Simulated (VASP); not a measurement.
# SrGaSi (P-6m2) in VASP: single point with PBEsol

Aim: the single point of SrGaSi with PBEsol.

Program: VASP 6.6.1. These are calculated values, not measurements. Logs are shortened: lines on timing, memory, paths and dates and some standing lists are left out, and cuts for length are marked.

## Step 1: The cell of the first run

The structure is hexagonal, space group P-6m2 (No. 187). Conventional cell: a = 4.180 Å, b = 4.180 Å, c = 4.736 Å, α = 90.00°, β = 90.00°, γ = 120.00°. Within 4.4 Å of Sr (site symmetry -6m2) lie 6 Ga at 3.38 Å and 6 Si at 3.38 Å and 6 Sr at 4.18 Å. Ga (site symmetry -6m2) has 3 Si at 2.41 Å within 3.2 Å. Si (site symmetry -6m2) has 3 Ga at 2.41 Å within 3.2 Å.

## Step 2: Single point, PBEsol

The input, INCAR:

```
SYSTEM = SrGaSi
PREC = Accurate ; ENCUT = 520
EDIFF = 1E-6 ; ISMEAR = 1
SIGMA = 0.15 ; LREAL = .False.
LASPH = .True. ; NELM = 100
ALGO = Normal ; ISIF = 2
LWAVE = .False. ; LCHARG = .True.
GGA = PS ; LELF = .True.
LVHAR = .True. ; NBANDS = 20
```

The input, KPOINTS:

```
Automatic mesh
0
Gamma
  6 6 5
  0 0 0
```

The input, POSCAR:

```
SrGaSi
1.0
    4.1795800000      0.0000000000      0.0000000000
   -2.0897900000      3.6196200000      0.0000000000
    0.0000000000      0.0000000000      4.7358200000
Sr Ga Si
1 1 1
Direct
    0.0000000000      0.0000000000      0.0000000000
    0.3333333333      0.6666666667      0.5000000000
    0.6666666667      0.3333333333      0.5000000000
```

Potentials or basis: VASP PAW PBE potentials, release 64 (Sr_sv, Ga_d, Si).

Command:

```
$ cat potpaw_PBE.64/Sr_sv/POTCAR potpaw_PBE.64/Ga_d/POTCAR potpaw_PBE.64/Si/POTCAR > POTCAR
$ mpirun -np 1 vasp_std > vasp.out
```

OUTCAR:

```text
SYSTEM = SrGaSi
   PREC = Accurate
   ENCUT = 520
   EDIFF = 1E-6
   ISMEAR = 1
   LREAL = .False.
   LASPH = .True.
   NELM = 100
   ISIF = 2
   GGA = PS

 ion  position               nearest neighbor table
   1  0.000  0.000  0.000-   2 3.38   2 3.38   3 3.38   3 3.38   2 3.38   3 3.38   2 3.38   3 3.38
                             3 3.38   3 3.38   2 3.38   2 3.38
   2  0.333  0.667  0.500-   3 2.41   3 2.41   3 2.41   1 3.38   1 3.38   1 3.38   1 3.38   1 3.38
                             1 3.38
   3  0.667  0.333  0.500-   2 2.41   2 2.41   2 2.41   1 3.38   1 3.38   1 3.38   1 3.38   1 3.38
                             1 3.38

  LATTYP: Found a hexagonal cell.
 ALAT       =     4.1795800000
 C/A-ratio  =     1.1330851425

  Lattice vectors:

 A1 = (   4.1795800000,   0.0000000000,   0.0000000000)
 A2 = (  -2.0897900000,   3.6196200000,   0.0000000000)
 A3 = (   0.0000000000,   0.0000000000,   4.7358200000)

Analysis of symmetry for initial positions (statically):
=====================================================================
 Subroutine PRICEL returns:
 Original cell was already a primitive cell.

 Routine SETGRP: Setting up the symmetry group for a
 hexagonal supercell.

 Subroutine GETGRP returns: Found 12 space group operations
 (whereof 12 operations were pure point group operations)
 out of a pool of 24 trial point group operations.

The static configuration has the point symmetry D_3h.

Analysis of symmetry for dynamics (positions and initial velocities):
=====================================================================
 Subroutine PRICEL returns:
 Original cell was already a primitive cell.

 Routine SETGRP: Setting up the symmetry group for a
 hexagonal supercell.

 Subroutine GETGRP returns: Found 12 space group operations
 (whereof 12 operations were pure point group operations)
 out of a pool of 24 trial point group operations.

The dynamic configuration has the point symmetry D_3h.

 Subroutine INISYM returns: Found 12 space group operations
 (whereof 12 operations are pure point group operations),
 and found     1 'primitive' translations

----------------------------------------------------------------------------------------

                                     Primitive cell

  volume of cell :      71.6458

  direct lattice vectors                    reciprocal lattice vectors
     4.179580000  0.000000000  0.000000000     0.239258490  0.138136047  0.000000000
    -2.089790000  3.619620000  0.000000000     0.000000000  0.276272095  0.000000000
     0.000000000  0.000000000  4.735820000     0.000000000  0.000000000  0.211156674

  length of vectors
     4.179580000  4.179577872  4.735820000     0.276271954  0.276272095  0.211156674

  position of ions in fractional coordinates (direct lattice)
     0.000000000  0.000000000  0.000000000
     0.333333333  0.666666667  0.500000000
     0.666666667  0.333333333  0.500000000

  ion indices of the primitive-cell ions
   primitive index   ion index
                 1           1
                 2           2
                 3           3

----------------------------------------------------------------------------------------

 KPOINTS: Automatic mesh

Automatic generation of k-mesh.
 Grid dimensions read from file:
 generate k-points for:    6    6    5

 Generating k-lattice:

  Cartesian coordinates                     Fractional coordinates (reciprocal lattice)
     0.039876415  0.023022675  0.000000000     0.166666667  0.000000000  0.000000000
     0.000000000  0.046045349  0.000000000     0.000000000  0.166666667  0.000000000
     0.000000000  0.000000000  0.042231335     0.000000000  0.000000000  0.200000000

  Length of vectors
     0.046045326  0.046045349  0.042231335

  Shift w.r.t. Gamma in fractional coordinates (k-lattice)
     0.000000000  0.000000000  0.000000000

 Subroutine IBZKPT returns following result:
 ===========================================

 Found     21 irreducible k-points:

 Following reciprocal coordinates:
            Coordinates               Weight
  0.000000  0.000000  0.000000      1.000000
  0.166667  0.000000  0.000000      6.000000
  0.333333  0.000000  0.000000      6.000000
  0.500000  0.000000  0.000000      3.000000
  0.166667  0.166667  0.000000      6.000000
  0.333333  0.166667  0.000000     12.000000
[... 13 lines left out ...]
  0.333333  0.166667  0.400000     24.000000
  0.333333  0.333333  0.400000      4.000000
   k-points           NKPTS =     21   k-points in BZ     NKDIM =     21   number of bands    NBANDS=     20
   number of dos      NEDOS =    301   number of ions     NIONS =      3
   total plane-waves  NPLWV =  36864
   dimension x,y,z NGX =    32 NGY =   32 NGZ =   36
   dimension x,y,z NGXF=    64 NGYF=   64 NGZF=   72
   ions per type =               1   1   1
   NGX,Y,Z   is equivalent  to a cutoff of  12.73, 12.73, 12.64 a.u.
   NGXF,Y,Z  is equivalent  to a cutoff of  25.46, 25.46, 25.27 a.u.
 SYSTEM =  SrGaSi
   PREC   = accura    normal or accurate (medium, high low for compatibility)
   ISTART =      0    job   : 0-new  1-cont  2-samecut
   ICHARG =      2    charge: 1-file 2-atom 10-const
   ISPIN  =      1    spin polarized calculation?
   LNONCOLLINEAR =      F non collinear calculations
   LSORBIT =      F    spin-orbit coupling
   LASPH  =      T    aspherical Exc in radial PAW
   ENCUT  =  520.0 eV  38.22 Ry    6.18 a.u.   7.77  7.77  8.81*2*pi/ulx,y,z
   NELM   =    100;   NELMIN=  2; NELMDL= -5     # of ELM steps
   EDIFF  = 0.1E-05   stopping-criterion for ELM
   LREAL  =      F    real-space projection
   EDIFFG = 0.1E-04   stopping-criterion for IOM
   NSW    =      0    number of steps for IOM
   IBRION =     -1    ionic relax: 0-MD 1-quasi-New 2-CG
   NFREE  =      0    steps in history (QN), initial steepest desc. (CG)
   ISIF   =      2    stress and relaxation
   ISYM   =      2    0-nonsym 1-usesym 2-fastsym
   POTIM  = 0.5000    time-step for ionic-motion
   TEBEG  =    0.0;   TEEND  =   0.0 temperature during run
   PSTRESS=    0.0 pullay stress
   NELECT =      27.0000    total number of electrons
   NUPDOWN=      -1.0000    fix difference up-down
   EMIN   =  10.00;   EMAX   =-10.00  energy-range for DOS
   EFERMI =   0.00;   METHOD = LEGACY
   ISMEAR =     1;   SIGMA  =   0.15  broadening in eV -4-tet -1-fermi 0-gaus
   EFERMI_NEDOS =   21; number of points for ismear=-14 and -15
   IALGO  =     38    algorithm
   IMIX   =      4    mixing-type and parameters
     AMIX     =   0.40;   BMIX     =  1.00
     AMIX_MAG =   1.60;   BMIX_MAG =  1.00
  volume/ion in A,a.u.               =      23.88       161.16
  Fermi-wavevector in a.u.,A,eV,Ry     =   1.182495  2.234591 19.024936  1.398293
  Thomas-Fermi vector in A             =   2.318748
   LORBIT       =      0    0 simple, 1 ext, 2 COOP (PROOUT), +10 PAW based schemes
   GGA     = PS    functional components
   LHFCALC =     F    Hartree Fock is set to
   AEXX    =    0.0000 exact exchange contribution
   IVDW    =     0    specifies the selected vdW correction
   LEPSILON=     F    determine dielectric tensor
   LRPA    =     F    only Hartree local field effects (RPA)
 non-spin polarized calculation
 Methfessel and Paxton  Order N= 1 SIGMA  =   0.15
  energy-cutoff  :      520.00
  volume of cell :       71.65
 maximum number of plane-waves:      1950
 NGX is ok and might be reduce to    32
   NGX = 15   NGY = 15   NGZ = 17

 number of electron      26.9999989 magnetization

 Free energy of the ion-electron system (eV)
  ---------------------------------------------------
  ext. energy  EPLUGINS =         0.00000000
  ---------------------------------------------------
  free energy    TOTEN  =       -12.43718465 eV

  energy without entropy =      -12.43022968  energy(sigma->0) =      -12.43486632

 E-fermi :   4.5005     XC(G=0):  -9.8014

 val. band max:        4.4785265197   @ k =   0.3333   0.0000   0.2000
 cond. band min:       4.6644828066   @ k =   0.1667   0.0000   0.0000
 fundamental gap:      0.1859562869
 Fermi energy:         4.5004937936

 k-point     1 :       0.0000    0.0000    0.0000
  band No.  band energies     occupation
      1     -30.6899      2.00000
      2     -12.8237      2.00000
      3     -12.6563      2.00000
      4     -12.6563      2.00000
      5     -10.4144      2.00000
      6     -10.4144      2.00000
[... 12 lines left out ...]
     19       8.9262      0.00000
     20       9.1302      0.00000

 k-point     2 :       0.1667    0.0000    0.0000
  band No.  band energies     occupation
      1     -30.6863      2.00000
      2     -12.8148      2.00000
      3     -12.7196      2.00000
      4     -12.6692      2.00000
      5     -10.4230      2.00000
      6     -10.4078      2.00000
[... 12 lines left out ...]
     19       8.5906      0.00000
     20       8.7277      0.00000

 k-point     3 :       0.3333    0.0000    0.0000
  band No.  band energies     occupation
      1     -30.6791      2.00000
      2     -12.8411      2.00000
      3     -12.7970      2.00000
      4     -12.6949      2.00000
      5     -10.4341      2.00000
      6     -10.3945      2.00000
[... 12 lines left out ...]
     19       9.1766      0.00000
     20      10.2270      0.00000

 k-point     4 :       0.5000    0.0000    0.0000
  band No.  band energies     occupation
      1     -30.6755      2.00000
      2     -12.8995      2.00000
      3     -12.7880      2.00000
      4     -12.7077      2.00000
      5     -10.4392      2.00000
      6     -10.3879      2.00000
[... 12 lines left out ...]
     19      10.0950      0.00000
     20      10.3943      0.00000

 k-point     5 :       0.1667    0.1667    0.0000
  band No.  band energies     occupation
      1     -30.6809      2.00000
      2     -12.8014      2.00000
      3     -12.7994      2.00000
      4     -12.7008      2.00000
      5     -10.4279      2.00000
      6     -10.4020      2.00000
[... 12 lines left out ...]
     19       9.1031      0.00000
     20       9.9437      0.00000

 k-point     6 :       0.3333    0.1667    0.0000
  band No.  band energies     occupation
      1     -30.6755      2.00000
      2     -12.8679      2.00000
      3     -12.7879      2.00000
      4     -12.7407      2.00000
      5     -10.4320      2.00000
      6     -10.3935      2.00000
[... 12 lines left out ...]
     19       9.8286      0.00000
     20      10.3535      0.00000

 k-point     7 :       0.3333    0.3333    0.0000
  band No.  band energies     occupation
      1     -30.6737      2.00000
      2     -12.8228      2.00000
      3     -12.8226      2.00000
      4     -12.7834      2.00000
      5     -10.4263      2.00000
      6     -10.3952      2.00000
[... 12 lines left out ...]
     19      10.4175      0.00000
     20      10.7889      0.00000
[... 208 lines left out ...]
 k-point    17 :       0.3333    0.0000    0.4000
  band No.  band energies     occupation
      1     -30.6777      2.00000
      2     -12.8635      2.00000
      3     -12.8221      2.00000
      4     -12.6924      2.00000
      5     -10.4327      2.00000
      6     -10.3958      2.00000
[... 12 lines left out ...]
     19       9.6254      0.00000
     20      10.9221      0.00000

 k-point    18 :       0.5000    0.0000    0.4000
  band No.  band energies     occupation
      1     -30.6742      2.00000
      2     -12.8776      2.00000
      3     -12.8432      2.00000
      4     -12.7059      2.00000
      5     -10.4356      2.00000
      6     -10.3882      2.00000
[... 12 lines left out ...]
     19      10.4794      0.00000
     20      10.8270      0.00000

 k-point    19 :       0.1667    0.1667    0.4000
  band No.  band energies     occupation
      1     -30.6795      2.00000
      2     -12.8733      2.00000
      3     -12.7837      2.00000
      4     -12.6967      2.00000
      5     -10.4288      2.00000
      6     -10.4019      2.00000
[... 12 lines left out ...]
     19       9.7963      0.00000
     20      10.0681      0.00000

 k-point    20 :       0.3333    0.1667    0.4000
  band No.  band energies     occupation
      1     -30.6742      2.00000
      2     -12.8500      2.00000
      3     -12.8428      2.00000
      4     -12.7355      2.00000
      5     -10.4304      2.00000
      6     -10.3913      2.00000
[... 12 lines left out ...]
     19      10.2026      0.00000
     20      10.3120      0.00000

 k-point    21 :       0.3333    0.3333    0.4000
  band No.  band energies     occupation
      1     -30.6724      2.00000
      2     -12.8343      2.00000
      3     -12.8141      2.00000
      4     -12.8060      2.00000
      5     -10.4260      2.00000
      6     -10.3898      2.00000
[... 12 lines left out ...]
     19       9.5915      0.00000
     20       9.7706      0.00000

------------------------ aborting loop because EDIFF is reached ----------------------------------------

  FORCE on cell =-STRESS in cart. coord.  units (eV):
  Direction    XX          YY          ZZ          XY          YZ          ZX
  --------------------------------------------------------------------------------------
  -------------------------------------------------------------------------------------
  Total       -0.4390866     -0.4390860     -0.9339128      0.0000000      0.0000000      0.0000000
  in kB       -9.8190614     -9.8190481    -20.8845981      0.0000000      0.0000000      0.0000000
  external PRESSURE =     -13.5075692 kB  Pullay stress =       0.0000000 kB

 VOLUME and BASIS-vectors are now :
 -----------------------------------------------------------------------------
  energy-cutoff  :      520.00
  volume of cell :       71.65
      direct lattice vectors                 reciprocal lattice vectors
     4.179580000  0.000000000  0.000000000     0.239258490  0.138136047  0.000000000
    -2.089790000  3.619620000  0.000000000     0.000000000  0.276272095  0.000000000
     0.000000000  0.000000000  4.735820000     0.000000000  0.000000000  0.211156674

 POSITION                                       TOTAL-FORCE (eV/Angst)
 -----------------------------------------------------------------------------------
      0.00000      0.00000      0.00000         0.000000     -0.000000      0.000000
     -0.00000      2.41308      2.36791        -0.000000      0.000000      0.000000
      2.08979      1.20654      2.36791         0.000000     -0.000000      0.000000
 -----------------------------------------------------------------------------------
    total drift:                                0.000003     -0.000037     -0.000000

  FREE ENERGIE OF THE ION-ELECTRON SYSTEM (eV)
  ---------------------------------------------------
  free  energy   TOTEN  =       -12.4371846463 eV

  energy  without entropy=      -12.4302296803  energy(sigma->0) =      -12.43486632
```

Run time: 37 s. Hardware: 1 thread of Intel Xeon Platinum 8259CL at 2.50GHz (Skylake/Cascade Lake), shared host; peak memory 0.2 GiB.

Results:

```yaml
Free_energy: -12.4372 eV
Pressure: -1.4 GPa
Band_gap_on_the_k_mesh: zero (an odd number of electrons rules out a gap without spin polarisation)
```

Caveat: the PAW data sets were made with another functional, which shifts forces and pressure a little.
